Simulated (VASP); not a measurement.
# LuSe (Fm-3m) in VASP: single point with LDA

Aim: the single point of LuSe with LDA.

Everything below comes from runs of VASP 6.6.1. Logs are shortened: lines on timing, memory, paths and dates and some standing lists are left out, and cuts for length are marked.

**1. The cell of the first run**

It takes space group Fm-3m (No. 225, cubic). The conventional cell has a = 5.576 Å, b = 5.576 Å, c = 5.576 Å, α = 90.00°, β = 90.00°, γ = 90.00°. Within 3.7 Å of Lu (site symmetry m-3m) lie 6 Se at 2.79 Å. Se (site symmetry m-3m) has 6 Lu at 2.79 Å within 3.7 Å.

**2. Single point, LDA**

INCAR reads:

```
ALGO = Normal ; EDIFF = 1E-6
ENCUT = 600 ; GGA = CA
GGA_COMPAT = False ; ISIF = 2
ISMEAR = 0 ; LASPH = True
LCHARG = True ; LELF = True
LREAL = False ; LVHAR = True
LWAVE = False ; NBANDS = 22
NELM = 120 ; PREC = Accurate
SIGMA = 0.1
```

KPOINTS reads:

```
k-points
0
Gamma
  8 8 8
```

POSCAR reads:

```
LuSe
1.0
    0.0000000000      2.7880000000      2.7880000000
    2.7880000000      0.0000000000      2.7880000000
    2.7880000000      2.7880000000      0.0000000000
Lu Se
1 1
Direct
    0.0000000000      0.0000000000      0.0000000000
    0.5000000000      0.5000000000      0.5000000000
```

Potentials or basis: VASP PAW PBE potentials, release 64 (Lu, Se).

On the command line:

```console
cat potpaw_PBE.64/Lu/POTCAR potpaw_PBE.64/Se/POTCAR > POTCAR
mpirun -np 1 vasp_std > vasp.out
```

OUTCAR:

```text
EDIFF = 1E-6
   ENCUT = 600
   GGA = CA
   ISIF = 2
   ISMEAR = 0
   LASPH = True
   LREAL = False
   NELM = 120
   PREC = Accurate

 ion  position               nearest neighbor table
   1  0.000  0.000  0.000-   2 2.79   2 2.79   2 2.79   2 2.79   2 2.79   2 2.79
   2  0.500  0.500  0.500-   1 2.79   1 2.79   1 2.79   1 2.79   1 2.79   1 2.79

  LATTYP: Found a face centered cubic cell.
 ALAT       =     5.5760000000

  Lattice vectors:

 A1 = (   0.0000000000,   2.7880000000,   2.7880000000)
 A2 = (   2.7880000000,   0.0000000000,   2.7880000000)
 A3 = (   2.7880000000,   2.7880000000,   0.0000000000)

Analysis of symmetry for initial positions (statically):
=====================================================================
 Subroutine PRICEL returns:
 Original cell was already a primitive cell.

 Routine SETGRP: Setting up the symmetry group for a
 face centered cubic supercell.

 Subroutine GETGRP returns: Found 48 space group operations
 (whereof 48 operations were pure point group operations)
 out of a pool of 48 trial point group operations.

The static configuration has the point symmetry O_h .

Analysis of symmetry for dynamics (positions and initial velocities):
=====================================================================
 Subroutine PRICEL returns:
 Original cell was already a primitive cell.

 Routine SETGRP: Setting up the symmetry group for a
 face centered cubic supercell.

 Subroutine GETGRP returns: Found 48 space group operations
 (whereof 48 operations were pure point group operations)
 out of a pool of 48 trial point group operations.

The dynamic configuration has the point symmetry O_h .

 Subroutine INISYM returns: Found 48 space group operations
 (whereof 48 operations are pure point group operations),
 and found     1 'primitive' translations

----------------------------------------------------------------------------------------

                                     Primitive cell

  volume of cell :      43.3419

  direct lattice vectors                    reciprocal lattice vectors
     0.000000000  2.788000000  2.788000000    -0.179340029  0.179340029  0.179340029
     2.788000000  0.000000000  2.788000000     0.179340029 -0.179340029  0.179340029
     2.788000000  2.788000000  0.000000000     0.179340029  0.179340029 -0.179340029

  length of vectors
     3.942827412  3.942827412  3.942827412     0.310626042  0.310626042  0.310626042

  position of ions in fractional coordinates (direct lattice)
     0.000000000  0.000000000  0.000000000
     0.500000000  0.500000000  0.500000000

  ion indices of the primitive-cell ions
   primitive index   ion index
                 1           1
                 2           2

----------------------------------------------------------------------------------------

 KPOINTS: k-points

Automatic generation of k-mesh.
 Grid dimensions read from file:
 generate k-points for:    8    8    8

 Generating k-lattice:

  Cartesian coordinates                     Fractional coordinates (reciprocal lattice)
    -0.022417504  0.022417504  0.022417504     0.125000000  0.000000000  0.000000000
     0.022417504 -0.022417504  0.022417504     0.000000000  0.125000000  0.000000000
     0.022417504  0.022417504 -0.022417504     0.000000000  0.000000000  0.125000000

  Length of vectors
     0.038828255  0.038828255  0.038828255

  Shift w.r.t. Gamma in fractional coordinates (k-lattice)
     0.000000000  0.000000000  0.000000000

 Subroutine IBZKPT returns following result:
 ===========================================

 Found     29 irreducible k-points:

 Following reciprocal coordinates:
            Coordinates               Weight
  0.000000  0.000000  0.000000      1.000000
  0.125000  0.000000  0.000000      8.000000
  0.250000  0.000000  0.000000      8.000000
  0.375000  0.000000  0.000000      8.000000
  0.500000  0.000000  0.000000      4.000000
  0.125000  0.125000  0.000000      6.000000
[... 16 lines left out ...]
  0.500000  0.250000  0.125000     48.000000
 -0.375000  0.250000  0.125000     24.000000
 [... further k-points ...]
   k-points           NKPTS =     29   k-points in BZ     NKDIM =     29   number of bands    NBANDS=     22
   number of dos      NEDOS =    301   number of ions     NIONS =      2
   total plane-waves  NPLWV =  32768
   dimension x,y,z NGX =    32 NGY =   32 NGZ =   32
   dimension x,y,z NGXF=    64 NGYF=   64 NGZF=   64
   ions per type =               1   1
   NGX,Y,Z   is equivalent  to a cutoff of  13.49, 13.49, 13.49 a.u.
   NGXF,Y,Z  is equivalent  to a cutoff of  26.99, 26.99, 26.99 a.u.
 SYSTEM =  unknown system
   PREC   = accura    normal or accurate (medium, high low for compatibility)
   ISTART =      0    job   : 0-new  1-cont  2-samecut
   ICHARG =      2    charge: 1-file 2-atom 10-const
   ISPIN  =      1    spin polarized calculation?
   LNONCOLLINEAR =      F non collinear calculations
   LSORBIT =      F    spin-orbit coupling
   LASPH  =      T    aspherical Exc in radial PAW
   ENCUT  =  600.0 eV  44.10 Ry    6.64 a.u.   7.87  7.87  7.87*2*pi/ulx,y,z
   NELM   =    120;   NELMIN=  2; NELMDL= -5     # of ELM steps
   EDIFF  = 0.1E-05   stopping-criterion for ELM
   LREAL  =      F    real-space projection
   EDIFFG = 0.1E-04   stopping-criterion for IOM
   NSW    =      0    number of steps for IOM
   IBRION =     -1    ionic relax: 0-MD 1-quasi-New 2-CG
   NFREE  =      0    steps in history (QN), initial steepest desc. (CG)
   ISIF   =      2    stress and relaxation
   ISYM   =      2    0-nonsym 1-usesym 2-fastsym
   POTIM  = 0.5000    time-step for ionic-motion
   TEBEG  =    0.0;   TEEND  =   0.0 temperature during run
   PSTRESS=    0.0 pullay stress
   NELECT =      31.0000    total number of electrons
   NUPDOWN=      -1.0000    fix difference up-down
   EMIN   =  10.00;   EMAX   =-10.00  energy-range for DOS
   EFERMI =   0.00;   METHOD = LEGACY
   ISMEAR =     0;   SIGMA  =   0.10  broadening in eV -4-tet -1-fermi 0-gaus
   EFERMI_NEDOS =   21; number of points for ismear=-14 and -15
   IALGO  =     38    algorithm
   IMIX   =      4    mixing-type and parameters
     AMIX     =   0.40;   BMIX     =  1.00
     AMIX_MAG =   1.60;   BMIX_MAG =  1.00
  volume/ion in A,a.u.               =      21.67       146.24
  Fermi-wavevector in a.u.,A,eV,Ry     =   1.464061  2.766675 29.163759  2.143476
  Thomas-Fermi vector in A             =   2.580082
   LORBIT       =      0    0 simple, 1 ext, 2 COOP (PROOUT), +10 PAW based schemes
   GGA     = CA    functional components
   LHFCALC =     F    Hartree Fock is set to
   AEXX    =    0.0000 exact exchange contribution
   IVDW    =     0    specifies the selected vdW correction
   LEPSILON=     F    determine dielectric tensor
   LRPA    =     F    only Hartree local field effects (RPA)
 non-spin polarized calculation
 Gauss-broadening in eV      SIGMA  =   0.10
  energy-cutoff  :      600.00
  volume of cell :       43.34
 maximum number of plane-waves:      1459
   NGX = 15   NGY = 15   NGZ = 15

 number of electron      31.0000004 magnetization

 Free energy of the ion-electron system (eV)
  ---------------------------------------------------
  ext. energy  EPLUGINS =         0.00000000
  ---------------------------------------------------
  free energy    TOTEN  =       -12.70487227 eV

  energy without entropy =      -12.69758487  energy(sigma->0) =      -12.70122857

 E-fermi :   5.5274     XC(G=0): -11.3962

 val. band max:        5.4955914733   @ k =   0.3750   0.1250   0.0000
 cond. band min:       5.6143640189   @ k =   0.1250   0.0000   0.0000
 fundamental gap:      0.1187725456
 Fermi energy:         5.5273668403

 k-point     1 :       0.0000    0.0000    0.0000
  band No.  band energies     occupation
      1     -51.4836      2.00000
      2     -22.3450      2.00000
      3     -22.3450      2.00000
      4     -22.3450      2.00000
      5     -10.2558      2.00000
      6      -0.7244      2.00000
[... 14 lines left out ...]
     21       6.1939      0.00000
     22      12.1903      0.00000

 k-point     2 :       0.1250    0.0000    0.0000
  band No.  band energies     occupation
      1     -51.4828      2.00000
      2     -22.3751      2.00000
      3     -22.3473      2.00000
      4     -22.3473      2.00000
      5     -10.0923      2.00000
      6      -0.7549      2.00000
[... 14 lines left out ...]
     21       7.0575      0.00000
     22      12.8736      0.00000

 k-point     3 :       0.2500    0.0000    0.0000
  band No.  band energies     occupation
      1     -51.4809      2.00000
      2     -22.4463      2.00000
      3     -22.3526      2.00000
      4     -22.3526      2.00000
      5      -9.6670      2.00000
      6      -0.9479      2.00000
[... 14 lines left out ...]
     21       9.0127      0.00000
     22      13.1765      0.00000

 k-point     4 :       0.3750    0.0000    0.0000
  band No.  band energies     occupation
      1     -51.4791      2.00000
      2     -22.5157      2.00000
      3     -22.3579      2.00000
      4     -22.3579      2.00000
      5      -9.1814      2.00000
      6      -1.7207      2.00000
[... 14 lines left out ...]
     21      10.5380      0.00000
     22      13.0129      0.00000

 k-point     5 :       0.5000    0.0000    0.0000
  band No.  band energies     occupation
      1     -51.4783      2.00000
      2     -22.5439      2.00000
      3     -22.3601      2.00000
      4     -22.3601      2.00000
      5      -8.9544      2.00000
      6      -2.1598      2.00000
[... 417 lines left out ...]
 k-point    22 :       0.3750    0.2500    0.1250
  band No.  band energies     occupation
      1     -51.4795      2.00000
      2     -22.4575      2.00000
      3     -22.3873      2.00000
      4     -22.3620      2.00000
      5      -9.4701      2.00000
      6      -1.0495      2.00000
[... 14 lines left out ...]
     21      11.1042      0.00000
     22      12.7787      0.00000

 k-point    23 :       0.5000    0.2500    0.1250
  band No.  band energies     occupation
      1     -51.4780      2.00000
      2     -22.4935      2.00000
      3     -22.4034      2.00000
      4     -22.3709      2.00000
      5      -9.1792      2.00000
      6      -1.3542      2.00000
[... 14 lines left out ...]
     21      11.2378      0.00000
     22      12.3268      0.00000

 k-point    24 :      -0.3750    0.2500    0.1250
  band No.  band energies     occupation
      1     -51.4774      2.00000
      2     -22.5093      2.00000
      3     -22.4069      2.00000
      4     -22.3768      2.00000
      5      -9.0526      2.00000
      6      -1.4977      2.00000
[... 14 lines left out ...]
     21      10.8717      0.00000
     22      12.9528      0.00000

 [... further k-points ...]

------------------------ aborting loop because EDIFF is reached ----------------------------------------

  FORCE on cell =-STRESS in cart. coord.  units (eV):
  Direction    XX          YY          ZZ          XY          YZ          ZX
  --------------------------------------------------------------------------------------
  -------------------------------------------------------------------------------------
  Total       -0.8749979     -0.8749979     -0.8749979      0.0000000      0.0000000     -0.0000000
  in kB      -32.3451585    -32.3451585    -32.3451585      0.0000000      0.0000000     -0.0000000
  external PRESSURE =     -32.3451585 kB  Pullay stress =       0.0000000 kB

 VOLUME and BASIS-vectors are now :
 -----------------------------------------------------------------------------
  energy-cutoff  :      600.00
  volume of cell :       43.34
      direct lattice vectors                 reciprocal lattice vectors
     0.000000000  2.788000000  2.788000000    -0.179340029  0.179340029  0.179340029
     2.788000000  0.000000000  2.788000000     0.179340029 -0.179340029  0.179340029
     2.788000000  2.788000000  0.000000000     0.179340029  0.179340029 -0.179340029

 POSITION                                       TOTAL-FORCE (eV/Angst)
 -----------------------------------------------------------------------------------
      0.00000      0.00000      0.00000         0.000000      0.000000      0.000000
      2.78800      2.78800      2.78800         0.000000     -0.000000     -0.000000
 -----------------------------------------------------------------------------------
    total drift:                                0.000000     -0.000000     -0.000000

  FREE ENERGIE OF THE ION-ELECTRON SYSTEM (eV)
  ---------------------------------------------------
  free  energy   TOTEN  =       -12.7048722651 eV

  energy  without entropy=      -12.6975848675  energy(sigma->0) =      -12.70122857
```

It took 21 s on 1 thread of Intel Xeon 8481C, shared host; peak memory 0.19 GiB.

Results:

- Free energy: -12.7049 eV
- Pressure: -3.2 GPa
- Band gap on the k mesh: zero (an odd number of electrons rules out a gap without spin polarisation)

Levels at points of the mesh, in eV from the Fermi level:
```
           k point  band 14  band 15  band 16  band 17  band 18  band 19
(0.00, 0.00, 0.00)    -2.85    -2.85    -0.23    -0.23    -0.23     0.31
(0.50, 0.00, 0.00)    -5.11    -5.11     1.72     2.56     2.65     2.65
(0.50, 0.50, 0.00)    -3.96    -3.96    -2.37     1.15     1.93     3.70
```

Caveat: the cell stands under tension; the PAW data sets were made with another functional, which shifts forces and pressure a little; spin-orbit coupling is left out, which moves the levels of the heavy elements; an odd number of electrons without spin polarisation forces a metal; a magnetic or distorted state may lie lower.

The gap in the log of VASP goes by the Fermi energy; the results here count the filled bands.